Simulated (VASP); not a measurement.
# Rh4O in VASP: single point with PBEsol

Aim: the single point of Rh4O with PBEsol.

All numbers are computed with VASP 6.6.1; they aren't measurements. Logs are shortened: lines on timing, memory, paths and dates and some standing lists are left out, and cuts for length are marked.

## (1) The cell of the first run

The cell holds a slab with vacuum, 5 atoms: a = 2.673 Å, b = 2.673 Å, c = 24.670 Å, α = 90.00°, β = 90.00°, γ = 90.00°.

## (2) Single point, PBEsol

INCAR

```
ALGO = Normal
DIPOL = 0.5 0.5 0.497
EDIFF = 1E-6
ENCUT = 520
GGA = PS
GGA_COMPAT = False
IDIPOL = 3
ISIF = 2
ISMEAR = 0
LASPH = True
LCHARG = True
LDIPOL = True
LELF = True
LREAL = False
LVACPOTAV = True
LVHAR = True
LWAVE = False
NBANDS = 45
NELM = 120
NELMDL = -8
PREC = Accurate
SIGMA = 0.1
```

KPOINTS

```
k-points
0
Gamma
  11 11 1
```

POSCAR

```
Rh4O
1.0
    2.6728587967      0.0000000000      0.0000000000
    0.0000000000      2.6728587967      0.0000000000
    0.0000000000      0.0000000000     24.6699897408
Rh O
4 1
Direct
    0.5000000000      0.5000000000      0.3445481773
    0.0000000000      0.0000000000      0.4211593393
    0.5000000000      0.5000000000      0.4981437395
    0.0000000000      0.0000000000      0.5747613613
    0.0000000000      0.0000000000      0.6440850108
```

Potentials or basis: VASP PAW PBE potentials, release 64 (Rh_sv_GW, O).

On the command line:

```bash
$ cat potpaw_PBE.64/Rh_sv_GW/POTCAR potpaw_PBE.64/O/POTCAR > POTCAR
$ mpirun -np 1 vasp_std > vasp.out
```

OUTCAR:

```text
EDIFF = 1E-6
   ENCUT = 520
   GGA = PS
   ISIF = 2
   ISMEAR = 0
   LASPH = True
   LREAL = False
   NELM = 120
   NELMDL = -8
   PREC = Accurate

 ion  position               nearest neighbor table
   1  0.500  0.500  0.345-
   2  0.000  0.000  0.421-
   3  0.500  0.500  0.498-
   4  0.000  0.000  0.575-   5 1.71
   5  0.000  0.000  0.644-   4 1.71

  LATTYP: Found a simple tetragonal cell.
 ALAT       =     2.6728587967
 C/A-ratio  =     9.2298140745

  Lattice vectors:

 A1 = (   2.6728587967,   0.0000000000,   0.0000000000)
 A2 = (   0.0000000000,   2.6728587967,   0.0000000000)
 A3 = (   0.0000000000,   0.0000000000,  24.6699897408)

Analysis of symmetry for initial positions (statically):
=====================================================================
 Subroutine PRICEL returns:
 Original cell was already a primitive cell.

 Routine SETGRP: Setting up the symmetry group for a
 simple tetragonal supercell.

 Subroutine GETGRP returns: Found  8 space group operations
 (whereof  8 operations were pure point group operations)
 out of a pool of 16 trial point group operations.

The static configuration has the point symmetry C_4v.

Analysis of symmetry for dynamics (positions and initial velocities):
=====================================================================
 Subroutine PRICEL returns:
 Original cell was already a primitive cell.

 Routine SETGRP: Setting up the symmetry group for a
 simple tetragonal supercell.

 Subroutine GETGRP returns: Found  8 space group operations
 (whereof  8 operations were pure point group operations)
 out of a pool of 16 trial point group operations.

The dynamic configuration has the point symmetry C_4v.

 Subroutine INISYM returns: Found  8 space group operations
 (whereof  8 operations are pure point group operations),
 and found     1 'primitive' translations

----------------------------------------------------------------------------------------

                                     Primitive cell

  volume of cell :     176.2467

  direct lattice vectors                    reciprocal lattice vectors
     2.672858797  0.000000000  0.000000000     0.374131249  0.000000000  0.000000000
     0.000000000  2.672858797  0.000000000     0.000000000  0.374131249  0.000000000
     0.000000000  0.000000000 24.669989741     0.000000000  0.000000000  0.040535080

  length of vectors
     2.672858797  2.672858797 24.669989741     0.374131249  0.374131249  0.040535080

  position of ions in fractional coordinates (direct lattice)
     0.500000000  0.500000000  0.344548177
     0.000000000  0.000000000  0.421159339
     0.500000000  0.500000000  0.498143740
     0.000000000  0.000000000  0.574761361
     0.000000000  0.000000000  0.644085011

  ion indices of the primitive-cell ions
   primitive index   ion index
                 1           1
                 2           2
                 3           3
                 4           4
                 5           5

----------------------------------------------------------------------------------------

 KPOINTS: k-points

Automatic generation of k-mesh.
 Grid dimensions read from file:
 generate k-points for:   11   11    1

 Generating k-lattice:

  Cartesian coordinates                     Fractional coordinates (reciprocal lattice)
     0.034011932  0.000000000  0.000000000     0.090909091  0.000000000  0.000000000
     0.000000000  0.034011932  0.000000000     0.000000000  0.090909091  0.000000000
     0.000000000  0.000000000  0.040535080     0.000000000  0.000000000  1.000000000

  Length of vectors
     0.034011932  0.034011932  0.040535080

  Shift w.r.t. Gamma in fractional coordinates (k-lattice)
     0.000000000  0.000000000  0.000000000

 Subroutine IBZKPT returns following result:
 ===========================================

 Found     21 irreducible k-points:

 Following reciprocal coordinates:
            Coordinates               Weight
  0.000000  0.000000  0.000000      1.000000
  0.090909  0.000000  0.000000      4.000000
  0.181818  0.000000  0.000000      4.000000
  0.272727  0.000000  0.000000      4.000000
  0.363636  0.000000  0.000000      4.000000
  0.454545  0.000000  0.000000      4.000000
[... 13 lines left out ...]
  0.454545  0.363636  0.000000      8.000000
  0.454545  0.454545  0.000000      4.000000
   k-points           NKPTS =     21   k-points in BZ     NKDIM =     21   number of bands    NBANDS=     45
   number of dos      NEDOS =    301   number of ions     NIONS =      5
   total plane-waves  NPLWV =  76800
   dimension x,y,z NGX =    20 NGY =   20 NGZ =  192
   dimension x,y,z NGXF=    40 NGYF=   40 NGZF=  384
   ions per type =               4   1
   NGX,Y,Z   is equivalent  to a cutoff of  12.44, 12.44, 12.94 a.u.
   NGXF,Y,Z  is equivalent  to a cutoff of  24.88, 24.88, 25.88 a.u.
 SYSTEM =  unknown system
   PREC   = accura    normal or accurate (medium, high low for compatibility)
   ISTART =      0    job   : 0-new  1-cont  2-samecut
   ICHARG =      2    charge: 1-file 2-atom 10-const
   ISPIN  =      1    spin polarized calculation?
   LNONCOLLINEAR =      F non collinear calculations
   LSORBIT =      F    spin-orbit coupling
   LASPH  =      T    aspherical Exc in radial PAW
   ENCUT  =  520.0 eV  38.22 Ry    6.18 a.u.   4.97  4.97 45.87*2*pi/ulx,y,z
   NELM   =    120;   NELMIN=  2; NELMDL= -8     # of ELM steps
   EDIFF  = 0.1E-05   stopping-criterion for ELM
   LREAL  =      F    real-space projection
   EDIFFG = 0.1E-04   stopping-criterion for IOM
   NSW    =      0    number of steps for IOM
   IBRION =     -1    ionic relax: 0-MD 1-quasi-New 2-CG
   NFREE  =      0    steps in history (QN), initial steepest desc. (CG)
   ISIF   =      2    stress and relaxation
   ISYM   =      2    0-nonsym 1-usesym 2-fastsym
   POTIM  = 0.5000    time-step for ionic-motion
   TEBEG  =    0.0;   TEEND  =   0.0 temperature during run
   PSTRESS=    0.0 pullay stress
   NELECT =      74.0000    total number of electrons
   NUPDOWN=      -1.0000    fix difference up-down
   EMIN   =  10.00;   EMAX   =-10.00  energy-range for DOS
   EFERMI =   0.00;   METHOD = LEGACY
   ISMEAR =     0;   SIGMA  =   0.10  broadening in eV -4-tet -1-fermi 0-gaus
   EFERMI_NEDOS =   21; number of points for ismear=-14 and -15
   IALGO  =     38    algorithm
   IMIX   =      4    mixing-type and parameters
     AMIX     =   0.40;   BMIX     =  1.00
     AMIX_MAG =   1.60;   BMIX_MAG =  1.00
  volume/ion in A,a.u.               =      35.25       237.87
  Fermi-wavevector in a.u.,A,eV,Ry     =   1.225872  2.316562 20.446315  1.502762
  Thomas-Fermi vector in A             =   2.360894
   LORBIT       =      0    0 simple, 1 ext, 2 COOP (PROOUT), +10 PAW based schemes
   GGA     = PS    functional components
   LHFCALC =     F    Hartree Fock is set to
   AEXX    =    0.0000 exact exchange contribution
   IVDW    =     0    specifies the selected vdW correction
   LEPSILON=     F    determine dielectric tensor
   LRPA    =     F    only Hartree local field effects (RPA)
 non-spin polarized calculation
 Gauss-broadening in eV      SIGMA  =   0.10
  energy-cutoff  :      520.00
  volume of cell :      176.25
 maximum number of plane-waves:      4777
 NGX is ok and might be reduce to    20
   NGX =  9   NGY =  9   NGZ = 91

 dipolmoment           0.000000      0.000000     -0.018294 electrons x Angstroem

 number of electron      73.9999966 magnetization

 dipolmoment           0.000000      0.000000      0.099019 electrons x Angstroem

 Free energy of the ion-electron system (eV)
  ---------------------------------------------------
  ext. energy  EPLUGINS =         0.00000000
  ---------------------------------------------------
  free energy    TOTEN  =       -32.47365184 eV

  energy without entropy =      -32.43578256  energy(sigma->0) =      -32.45471720

 E-fermi :  -0.6776     XC(G=0):  -5.7076

 val. band max:       -0.6795871927   @ k =   0.4545   0.0000   0.0000
 cond. band min:      -0.6622784727   @ k =   0.4545   0.3636   0.0000
 fundamental gap:      0.0173087200
 Fermi energy:        -0.6776118286

 k-point     1 :       0.0000    0.0000    0.0000
  band No.  band energies     occupation
      1     -80.1484      2.00000
      2     -79.5156      2.00000
      3     -79.4363      2.00000
      4     -78.8980      2.00000
      5     -48.7941      2.00000
      6     -47.5653      2.00000
[... 37 lines left out ...]
     44       1.4035      0.00000
     45       4.5052      0.00000

 k-point     2 :       0.0909    0.0000    0.0000
  band No.  band energies     occupation
      1     -80.1451      2.00000
      2     -79.5108      2.00000
      3     -79.4346      2.00000
      4     -78.8950      2.00000
      5     -48.7906      2.00000
      6     -47.5925      2.00000
[... 37 lines left out ...]
     44       2.2840      0.00000
     45       4.6985      0.00000

 k-point     3 :       0.1818    0.0000    0.0000
  band No.  band energies     occupation
      1     -80.1362      2.00000
      2     -79.4975      2.00000
      3     -79.4302      2.00000
      4     -78.8868      2.00000
      5     -48.7806      2.00000
      6     -47.6772      2.00000
[... 37 lines left out ...]
     44       3.5550      0.00000
     45       5.2741      0.00000

 k-point     4 :       0.2727    0.0000    0.0000
  band No.  band energies     occupation
      1     -80.1245      2.00000
      2     -79.4789      2.00000
      3     -79.4257      2.00000
      4     -78.8761      2.00000
      5     -48.7684      2.00000
      6     -47.7897      2.00000
[... 757 lines left out ...]
     44       6.6689      0.00000
     45       8.1593      0.00000

 k-point    20 :       0.4545    0.3636    0.0000
  band No.  band energies     occupation
      1     -80.0752      2.00000
      2     -79.4089      2.00000
      3     -79.3945      2.00000
      4     -78.8270      2.00000
      5     -48.7034      2.00000
      6     -47.8983      2.00000
[... 37 lines left out ...]
     44       6.8754      0.00000
     45       7.4362      0.00000

 k-point    21 :       0.4545    0.4545    0.0000
  band No.  band energies     occupation
      1     -80.0693      2.00000
      2     -79.4024      2.00000
      3     -79.3886      2.00000
      4     -78.8209      2.00000
      5     -48.6942      2.00000
      6     -47.8963      2.00000
[... 37 lines left out ...]
     44       7.1478      0.00000
     45       8.6161      0.00000

------------------------ aborting loop because EDIFF is reached ----------------------------------------

  FORCE on cell =-STRESS in cart. coord.  units (eV):
  Direction    XX          YY          ZZ          XY          YZ          ZX
  --------------------------------------------------------------------------------------
  -------------------------------------------------------------------------------------
  Total       -2.3645090     -2.3645090     -2.0836749      0.0000000      0.0000000      0.0000000
  in kB      -21.4946589    -21.4946589    -18.9417254      0.0000000      0.0000000      0.0000000
  external PRESSURE =     -20.6436811 kB  Pullay stress =       0.0000000 kB

 VOLUME and BASIS-vectors are now :
 -----------------------------------------------------------------------------
  energy-cutoff  :      520.00
  volume of cell :      176.25
      direct lattice vectors                 reciprocal lattice vectors
     2.672858797  0.000000000  0.000000000     0.374131249  0.000000000  0.000000000
     0.000000000  2.672858797  0.000000000     0.000000000  0.374131249  0.000000000
     0.000000000  0.000000000 24.669989741     0.000000000  0.000000000  0.040535080

 POSITION                                       TOTAL-FORCE (eV/Angst)
 -----------------------------------------------------------------------------------
      1.33643      1.33643      8.50000        -0.000000     -0.000000      0.747237
      0.00000      0.00000     10.39000        -0.000000     -0.000000     -0.745646
      1.33643      1.33643     12.28920        -0.000000     -0.000000      0.001822
      0.00000      0.00000     14.17936         0.000000      0.000000     -0.203519
      0.00000      0.00000     15.88957        -0.000000     -0.000000      0.200105
 -----------------------------------------------------------------------------------
    total drift:                               -0.000000      0.000000     -0.001178

  FREE ENERGIE OF THE ION-ELECTRON SYSTEM (eV)
  ---------------------------------------------------
  free  energy   TOTEN  =       -32.4736518366 eV

  energy  without entropy=      -32.4357825561  energy(sigma->0) =      -32.45471720

 vacuum level on the upper side and lower side of the slab         7.034         4.518
```

Wall time 9.6 min (1 thread of Intel Xeon 6975P-C (Granite Rapids), shared host); peak memory 0.36 GiB.

What came out:

```
Free energy            : -32.4737 eV
Largest force          : 0.747 eV/Å
Band gap on the k mesh : zero (bands 37 and 38 overlap by 1.25 eV)
```

Forces on the atoms (eV/Å):
```
Rh   0.000  0.000  0.747
Rh   0.000  0.000 -0.746
Rh   0.000  0.000  0.002
Rh   0.000  0.000 -0.204
O    0.000  0.000  0.200
```

Caveat: the PAW data sets were made with another functional, which shifts forces and pressure a little.
